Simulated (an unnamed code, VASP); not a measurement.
**CoSi2: VASP beside the unnamed code**

Aim: how closely do two programs agree when they are given the same cell, functional and k mesh? The cell is taken from a series of runs on this material, whose earlier steps may have relaxed, scaled, displaced or heated it; both programs get it as it stands.

Calculated with the unnamed code; plane waves, with VASP 6.6.1 beside it; PBEsol.

### Step 1. The starting structure

It takes space group I4/mmm (No. 139, tetragonal). The conventional cell has a = 3.728 Å, b = 3.728 Å, c = 5.419 Å, α = 90.00°, β = 90.00°, γ = 90.00°. Nearest to Si lie 4 Co at 2.30 Å. Co has 8 Si at 2.30 Å nearest. Farther neighbours are not listed.

Structure file:

```cif
data_structure
_symmetry_space_group_name_H-M 'I4/mmm'
_symmetry_Int_Tables_number 139
_cell_length_a 3.7284
_cell_length_b 3.7284
_cell_length_c 5.4188
_cell_angle_alpha 90.000
_cell_angle_beta 90.000
_cell_angle_gamma 90.000
_cell_volume 75.33
loop_
_atom_site_label
_atom_site_type_symbol
_atom_site_symmetry_multiplicity
_atom_site_Wyckoff_symbol
_atom_site_fract_x
_atom_site_fract_y
_atom_site_fract_z
_atom_site_occupancy
Si1 Si 4 d 0.00000 0.50000 0.25000 1
Co1 Co 2 a 0.00000 0.00000 0.00000 1
```

### Step 2. VASP: zone-centre phonons, PBEsol

Second derivatives magnify differences that forces hide, and they need a tight electronic threshold.

Lines of VASP's logs that name or quote its potential files are left out.

Contents of INCAR:

```
SYSTEM = CoSi2
PREC = Accurate
ENCUT = 600
EDIFF = 1E-08
NELM = 120
ISMEAR = 1
SIGMA = 0.2
LREAL = .FALSE.
ALGO = Normal
GGA = PS
NBANDS = 14
LASPH = .TRUE.
LORBIT = 11
LWAVE = .FALSE.
LCHARG = .FALSE.
ISIF = 2
IBRION = 8
GGA_COMPAT = .FALSE.
KPAR = 2
```

Contents of POSCAR:

```
CoSi2
1.0
    0.0000000000      2.6363588144      2.7094005234
    2.6363588144      0.0000000000      2.7094005234
    2.6363588144      2.6363588144      0.0000000000
Si Co
2 1
Direct
    0.2500000000      0.2500000000      0.2500000000
    0.7500000000      0.7500000000      0.7500000000
    0.0000000000      0.0000000000      0.0000000000
```

Contents of KPOINTS:

```
Automatic mesh
0
Gamma
16 16 16
0 0 0
```

The projector-augmented-wave data sets are Si and Co (PBE family, release 64).

Started as:

```sh
$ mpirun -np 2 vasp_std
```

Numbers of over 12 decimals in the logs are rounded to 6 here.

The program printed:

```text
[banner, memory and clock lines left out]
running    2 mpi-ranks, on    1 nodes
 distrk:  each k-point on    1 cores,    2 groups
 distr:  one band on    1 cores,    1 groups

 POSCAR found type information on POSCAR SiCo
 POSCAR found :  2 types and       3 ions
|                                                                             |
|               ----> ADVICE to this user running VASP <----                  |
|                                                                             |
|     You enforced a specific xc type in the INCAR file but a different       |
|     [... a line on the potential file left out ...]
|     I HOPE YOU KNOW WHAT YOU ARE DOING!                                     |
|                                                                             |

 LDA part: xc-table for (Slater+PW92), standard interpolation
 POSCAR, INCAR and KPOINTS ok, starting setup
 FFT: planning ... GRIDC
 FFT: planning ... GRID_SOFT
 FFT: planning ... GRID
 WAVECAR not read
 entering main loop
       N       E                     dE             d eps       ncg     rms          rms(c)
DAV:   1     0.699754194168E+02    0.69975E+02   -0.76315E+03  9788   0.131E+03
DAV:   2    -0.184596299041E+02   -0.88435E+02   -0.80498E+02 10192   0.241E+02
DAV:   3    -0.225279556186E+02   -0.40683E+01   -0.39473E+01 12866   0.581E+01
DAV:   4    -0.226101244348E+02   -0.82169E-01   -0.82056E-01 11656   0.769E+00
DAV:   5    -0.226125712078E+02   -0.24468E-02   -0.24465E-02 13184   0.143E+00    0.153E+01
DAV:   6    -0.262904886313E+02   -0.36779E+01   -0.33047E+01 11212   0.123E+02    0.179E+01
DAV:   7    -0.210081452694E+02    0.52823E+01   -0.14223E+01 12540   0.965E+01    0.351E+00
DAV:   8    -0.210153178776E+02   -0.71726E-02   -0.10014E+00 12110   0.739E+00    0.195E+00
DAV:   9    -0.209759163240E+02    0.39402E-01   -0.10272E-01 12156   0.640E+00    0.468E-01
DAV:  10    -0.209754426174E+02    0.47371E-03   -0.73390E-03 14656   0.129E+00    0.118E-01
DAV:  11    -0.209752628936E+02    0.17972E-03   -0.69785E-04 14124   0.510E-01    0.416E-02
DAV:  12    -0.209752748076E+02   -0.11914E-04   -0.42930E-05 11716   0.552E-02    0.211E-02
DAV:  13    -0.209752726964E+02    0.21112E-05   -0.41045E-06 14676   0.280E-02    0.595E-03
DAV:  14    -0.209752726704E+02    0.25981E-07   -0.10411E-06 15246   0.147E-02    0.284E-03
DAV:  15    -0.209752727651E+02   -0.94742E-07   -0.13705E-07 14664   0.684E-03    0.764E-04
DAV:  16    -0.209752727812E+02   -0.16023E-07   -0.10676E-08  7340   0.127E-03    0.281E-04
DAV:  17    -0.209752727773E+02    0.38694E-08   -0.42192E-09  6596   0.647E-04
   1 F= -.20975273E+02 E0= -.20975498E+02  d E =0.675159E-03
 Linear response reoptimize wavefunctions to high precision
DAV:   1    -0.209752727790E+02   -0.17217E-08   -0.72050E-10  7646   0.378E-04
DAV:   2    -0.209752727790E+02   -0.18190E-11   -0.17523E-10  6152   0.120E-04
 Linear response DOF=           4
 Linear response progress:
  Degree of freedom:   1/  4
       N       E                     dE             d eps       ncg     rms          rms(c)
RMM:   1    -0.205788981227E-01   -0.20579E-01    0.29831E-02 77267   0.130E+00
RMM:   2    -0.179463921850E-01    0.26325E-02   -0.10980E-03 43312   0.577E-01    0.103E-01
RMM:   3    -0.181393625790E-01   -0.19297E-03   -0.52913E-04 51122   0.176E-01    0.542E-02
RMM:   4    -0.183482215541E-01   -0.20886E-03   -0.90645E-05 47845   0.739E-02    0.881E-03
RMM:   5    -0.183361399624E-01    0.12082E-04   -0.81502E-06 53207   0.221E-02    0.547E-03
RMM:   6    -0.183134958210E-01    0.22644E-04   -0.14809E-06 52674   0.902E-03    0.154E-03
RMM:   7    -0.183204606755E-01   -0.69649E-05   -0.97596E-08 47711   0.430E-03    0.835E-04
RMM:   8    -0.183261875246E-01   -0.57268E-05   -0.85605E-08 50979   0.238E-03    0.439E-04
RMM:   9    -0.183245750715E-01    0.16125E-05   -0.17253E-08 54018   0.778E-04    0.835E-05
RMM:  10    -0.183246654302E-01   -0.90359E-07   -0.16370E-09 57278   0.228E-04    0.248E-05
RMM:  11    -0.183246868350E-01   -0.21405E-07   -0.14464E-09 55624   0.678E-05    0.123E-05
RMM:  12    -0.183246652349E-01    0.21600E-07   -0.68262E-10 58236   0.256E-05    0.375E-06
RMM:  13    -0.183246425193E-01    0.22716E-07   -0.10843E-10 55299   0.115E-05    0.115E-06
RMM:  14    -0.183246457209E-01   -0.32016E-08   -0.47476E-10 53326   0.563E-06    0.388E-07
 first order change of Fermi-energy  -0.16178E-04
 force on displaced ion       1 direction 1 :  -9.443  -0.000  -0.000
 Linear response progress:
  Degree of freedom:   2/  4
       N       E                     dE             d eps       ncg     rms          rms(c)
RMM:   1    -0.205698862207E-01   -0.20570E-01    0.25270E-02 42526   0.131E+00
RMM:   2    -0.178326865409E-01    0.27372E-02   -0.83678E-04 24698   0.580E-01    0.979E-02
RMM:   3    -0.180519427902E-01   -0.21926E-03   -0.53027E-04 28793   0.177E-01    0.526E-02
RMM:   4    -0.182561987325E-01   -0.20426E-03   -0.89026E-05 26823   0.739E-02    0.855E-03
RMM:   5    -0.182437826888E-01    0.12416E-04   -0.76453E-06 29780   0.222E-02    0.563E-03
RMM:   6    -0.182235626827E-01    0.20220E-04   -0.18287E-06 25397   0.144E-02    0.508E-03
RMM:   7    -0.182221577527E-01    0.14049E-05   -0.41555E-07 24063   0.101E-02    0.811E-04
RMM:   8    -0.182307207766E-01   -0.85630E-05   -0.12483E-07 29052   0.289E-03    0.440E-04
RMM:   9    -0.182303385984E-01    0.38218E-06   -0.20284E-08 30910   0.971E-04    0.159E-04
RMM:  10    -0.182299600618E-01    0.37854E-06    0.59486E-10 28319   0.456E-04    0.474E-05
RMM:  11    -0.182300379462E-01   -0.77884E-07   -0.66292E-10 31967   0.158E-04    0.150E-05
RMM:  12    -0.182300273888E-01    0.10557E-07    0.19603E-10 31700   0.392E-05    0.493E-06
RMM:  13    -0.182300153514E-01    0.12037E-07    0.48949E-10 32430   0.151E-05    0.197E-06
RMM:  14    -0.182300157874E-01   -0.43607E-09    0.26572E-10 30480   0.657E-06    0.475E-07
 first order change of Fermi-energy  -0.12300E-03
 force on displaced ion       1 direction 3 :   0.000   0.000  -8.331
 Linear response progress:
  Degree of freedom:   3/  4
       N       E                     dE             d eps       ncg     rms          rms(c)
RMM:   1    -0.175771023576E+00   -0.17577E+00   -0.13234E-01 28320   0.267E+00
RMM:   2    -0.172356019435E+00    0.34150E-02   -0.29625E-03 24744   0.724E-01    0.193E-01
RMM:   3    -0.172286734288E+00    0.69285E-04   -0.54737E-04 27205   0.176E-01    0.112E-01
RMM:   4    -0.172900469182E+00   -0.61373E-03   -0.36230E-04 28842   0.134E-01    0.902E-03
RMM:   5    -0.172870383972E+00    0.30085E-04   -0.15638E-05 29136   0.343E-02    0.493E-03
RMM:   6    -0.172858004943E+00    0.12379E-04   -0.11498E-06 28017   0.106E-02    0.383E-03
RMM:   7    -0.172843735991E+00    0.14269E-04   -0.30674E-07 24948   0.736E-03    0.985E-04
RMM:   8    -0.172832550082E+00    0.11186E-04   -0.97961E-08 30097   0.220E-03    0.419E-04
RMM:   9    -0.172828337133E+00    0.42129E-05   -0.12433E-08 26595   0.110E-03    0.218E-04
RMM:  10    -0.172828101589E+00    0.23554E-06   -0.86690E-10 26125   0.497E-04    0.436E-05
RMM:  11    -0.172828079917E+00    0.21673E-07   -0.64614E-10 29806   0.219E-04    0.254E-05
RMM:  12    -0.172828043888E+00    0.36028E-07   -0.77006E-11 30736   0.789E-05    0.811E-06
RMM:  13    -0.172827973631E+00    0.70257E-07    0.11846E-10 32887   0.269E-05    0.132E-06
RMM:  14    -0.172827984698E+00   -0.11067E-07    0.23113E-10 31648   0.121E-05    0.816E-07
RMM:  15    -0.172827980540E+00    0.41580E-08   -0.12432E-10 29381   0.928E-06    0.278E-07
 first order change of Fermi-energy   0.12648E-03
 force on displaced ion       3 direction 1 : -12.388   0.000   0.000
 Linear response progress:
  Degree of freedom:   4/  4
       N       E                     dE             d eps       ncg     rms          rms(c)
RMM:   1    -0.176036933358E+00   -0.17604E+00   -0.13467E-01 15981   0.268E+00
RMM:   2    -0.172261153794E+00    0.37758E-02   -0.30809E-03 13862   0.741E-01    0.194E-01
RMM:   3    -0.172182053825E+00    0.79100E-04   -0.59166E-04 15277   0.181E-01    0.113E-01
RMM:   4    -0.172766642782E+00   -0.58459E-03   -0.35834E-04 16199   0.132E-01    0.101E-02
RMM:   5    -0.172746126349E+00    0.20516E-04   -0.17284E-05 16283   0.351E-02    0.480E-03
RMM:   6    -0.172731690582E+00    0.14436E-04   -0.12152E-06 16605   0.861E-03    0.165E-03
RMM:   7    -0.172716457068E+00    0.15234E-04   -0.11172E-07 15132   0.345E-03    0.104E-03
RMM:   8    -0.172712263189E+00    0.41939E-05   -0.24578E-08 14177   0.200E-03    0.389E-04
RMM:   9    -0.172708992349E+00    0.32708E-05   -0.60611E-09 16430   0.694E-04    0.538E-05
RMM:  10    -0.172708687946E+00    0.30440E-06   -0.23594E-10 17716   0.164E-04    0.249E-05
RMM:  11    -0.172708458719E+00    0.22923E-06   -0.15449E-10 16586   0.634E-05    0.505E-06
RMM:  12    -0.172708502863E+00   -0.44144E-07   -0.82991E-11 17684   0.258E-05    0.242E-06
RMM:  13    -0.172708489953E+00    0.12910E-07   -0.12296E-10 18212   0.135E-05    0.482E-07
RMM:  14    -0.172708484842E+00    0.51112E-08   -0.64092E-11 15008   0.832E-06    0.316E-07
 first order change of Fermi-energy  -0.13706E-04
 force on displaced ion       3 direction 3 :   0.000   0.000 -12.351
 Linear response finished
```

Hardware: 2 MPI ranks of Intel Xeon 6975P-C (Granite Rapids), shared host.

Parts of OUTCAR (step 2):

```text
ion  position               nearest neighbor table
   1  0.250  0.250  0.250-   3 2.30   3 2.30   3 2.30   3 2.30   2 2.64   2 2.64   2 2.64   2 2.64
                             2 2.71   2 2.71
   2  0.750  0.750  0.750-   3 2.30   3 2.30   3 2.30   3 2.30   1 2.64   1 2.64   1 2.64   1 2.64
                             1 2.71   1 2.71
   3  0.000  0.000  0.000-   1 2.30   2 2.30   2 2.30   2 2.30   2 2.30   1 2.30   1 2.30   1 2.30

  LATTYP: Found a body centered tetragonal cell.
 ALAT       =     3.7283743906
 C/A-ratio  =     1.4533950937

 Subroutine GETGRP returns: Found 16 space group operations
 (whereof 16 operations were pure point group operations)

The static configuration has the point symmetry D_4h.

 Found    349 irreducible k-points:

   k-points           NKPTS =    349   k-points in BZ     NKDIM =    349   number of bands    NBANDS=     14

   dimension x,y,z NGX =    30 NGY =   30 NGZ =   30
   dimension x,y,z NGXF=    60 NGYF=   60 NGZF=   60

   ENCUT  =  600.0 eV  44.10 Ry    6.64 a.u.   7.55  7.55  7.45*2*pi/ulx,y,z

   NELECT =      17.0000    total number of electrons

 k-points in reciprocal lattice and weights: Automatic mesh
   0.00000000  0.00000000  0.00000000       0.000
   0.06250000  0.00000000  0.00000000       0.002
   0.12500000  0.00000000  0.00000000       0.002
   0.18750000  0.00000000  0.00000000       0.002
   0.25000000  0.00000000  0.00000000       0.002
   0.31250000  0.00000000  0.00000000       0.002
   0.37500000  0.00000000  0.00000000       0.002
   0.43750000  0.00000000  0.00000000       0.002
   0.50000000  0.00000000  0.00000000       0.001
[...]
-0.31250000  0.18750000  0.50000000       0.001
  -0.25000000  0.25000000  0.50000000       0.000

 average (electrostatic) potential at core
       1 -78.9106       2 -78.9106       3 -77.8379

  Total        0.0085080      0.0085080     -0.6049949      0.0000000     -0.0000000     -0.0000000
  in kB        0.3619315      0.3619315    -25.7365349      0.0000000     -0.0000000     -0.0000000
  external PRESSURE =      -8.3375573 kB  Pullay stress =       0.0000000 kB

  energy-cutoff  :      600.00
  volume of cell :       37.66
      direct lattice vectors                 reciprocal lattice vectors
     0.000000000  2.636358814  2.709400523    -0.189655519  0.189655519  0.184542668
     2.636358814  0.000000000  2.709400523     0.189655519 -0.189655519  0.184542668
     2.636358814  2.636358814  0.000000000     0.189655519  0.189655519 -0.184542668

 POSITION                                       TOTAL-FORCE (eV/Angst)
 -----------------------------------------------------------------------------------
      1.31818      1.31818      1.35470         0.000000      0.000000      0.000000
      3.95454      3.95454      4.06410        -0.000000     -0.000000     -0.000000
      0.00000      0.00000      0.00000        -0.000000      0.000000     -0.000000
 -----------------------------------------------------------------------------------
    total drift:                                0.000000     -0.000000     -0.000000

 Eigenvectors and eigenvalues of the dynamical matrix
 ----------------------------------------------------

   1 f  =   10.509307 THz    66.031920 2PiTHz  350.552731 cm-1    43.462980 meV
             X         Y         Z           dx          dy          dz
      1.318179  1.318179  1.354700     0.611593   -0.354900   -0.000000
      3.954538  3.954538  4.064101    -0.611593    0.354900    0.000000
      0.000000  0.000000  0.000000    -0.000000    0.000000    0.000000

   2 f  =   10.509307 THz    66.031920 2PiTHz  350.552731 cm-1    43.462980 meV
             X         Y         Z           dx          dy          dz
      1.318179  1.318179  1.354700    -0.354900   -0.611593    0.000000
      3.954538  3.954538  4.064101     0.354900    0.611593   -0.000000
      0.000000  0.000000  0.000000     0.000000   -0.000000    0.000000

   3 f  =   10.260497 THz    64.468601 2PiTHz  342.253324 cm-1    42.433985 meV
             X         Y         Z           dx          dy          dz
      1.318179  1.318179  1.354700    -0.505962    0.000000   -0.000000
      3.954538  3.954538  4.064101    -0.505962    0.000000    0.000000
      0.000000  0.000000  0.000000     0.698574   -0.000000    0.000000

   4 f  =   10.260497 THz    64.468601 2PiTHz  342.253324 cm-1    42.433985 meV
             X         Y         Z           dx          dy          dz
      1.318179  1.318179  1.354700    -0.000000   -0.505962    0.000000
      3.954538  3.954538  4.064101    -0.000000   -0.505962    0.000000
      0.000000  0.000000  0.000000     0.000000    0.698574   -0.000000

   5 f  =   10.242163 THz    64.353410 2PiTHz  341.641793 cm-1    42.358165 meV
             X         Y         Z           dx          dy          dz
      1.318179  1.318179  1.354700    -0.000000   -0.000000   -0.505827
      3.954538  3.954538  4.064101    -0.000000   -0.000000   -0.505827
      0.000000  0.000000  0.000000     0.000000    0.000000    0.698770

   6 f  =    9.555804 THz    60.040888 2PiTHz  318.747317 cm-1    39.519613 meV
             X         Y         Z           dx          dy          dz
      1.318179  1.318179  1.354700     0.000000   -0.000000   -0.707107
      3.954538  3.954538  4.064101     0.000000    0.000000    0.707107
      0.000000  0.000000  0.000000    -0.000000   -0.000000    0.000000

   7 f/i=    0.000078 THz     0.000490 2PiTHz    0.002601 cm-1     0.000323 meV
             X         Y         Z           dx          dy          dz
      1.318179  1.318179  1.354700     0.425729   -0.250514   -0.000000
      3.954538  3.954538  4.064101     0.425729   -0.250514   -0.000000
      0.000000  0.000000  0.000000     0.616693   -0.362883   -0.000000

   8 f/i=    0.000078 THz     0.000490 2PiTHz    0.002601 cm-1     0.000323 meV
             X         Y         Z           dx          dy          dz
      1.318179  1.318179  1.354700    -0.250514   -0.425729   -0.000000
      3.954538  3.954538  4.064101    -0.250514   -0.425729   -0.000000
      0.000000  0.000000  0.000000    -0.362883   -0.616693   -0.000000

   9 f/i=    0.002882 THz     0.018107 2PiTHz    0.096128 cm-1     0.011918 meV
             X         Y         Z           dx          dy          dz
      1.318179  1.318179  1.354700    -0.000000   -0.000000    0.494105
      3.954538  3.954538  4.064101    -0.000000   -0.000000    0.494105
      0.000000  0.000000  0.000000    -0.000000   -0.000000    0.715347

 ELASTIC MODULI CONTR FROM IONIC RELAXATION (kBar)
 Direction    XX          YY          ZZ          XY          YZ          ZX
 --------------------------------------------------------------------------------
 XX           0.0000      0.0000      0.0000      0.0000      0.0000      0.0000
 YY           0.0000      0.0000      0.0000      0.0000      0.0000      0.0000
 ZZ           0.0000      0.0000      0.0000      0.0000      0.0000      0.0000
 XY           0.0000      0.0000      0.0000   -723.8884      0.0000      0.0000
 YZ           0.0000      0.0000      0.0000      0.0000   -542.7377     -0.0000
 ZX           0.0000      0.0000      0.0000      0.0000     -0.0000   -527.4789
 --------------------------------------------------------------------------------
```

This run has no spin polarisation, so a moment on Co, if there is one, isn't seen. Its electron count is odd, so without a moment it is a metal by construction.

[end of part 1 of 2]

[Lines on the potential files, build, host, timing and source positions are cut from VASP's logs without a mark.]

[Logs are printed without paths, hosts, clocks, repeated set-up lines and the standing remarks that a program may print on its own settings, such as how far it seeks lower states.]

[Hosts, paths, dates, database ids (printed as entryN), source tags and the programs' standing remarks are cut or masked in the printed files.]

[VASP runs that did not converge can be left out without a line of their own.]
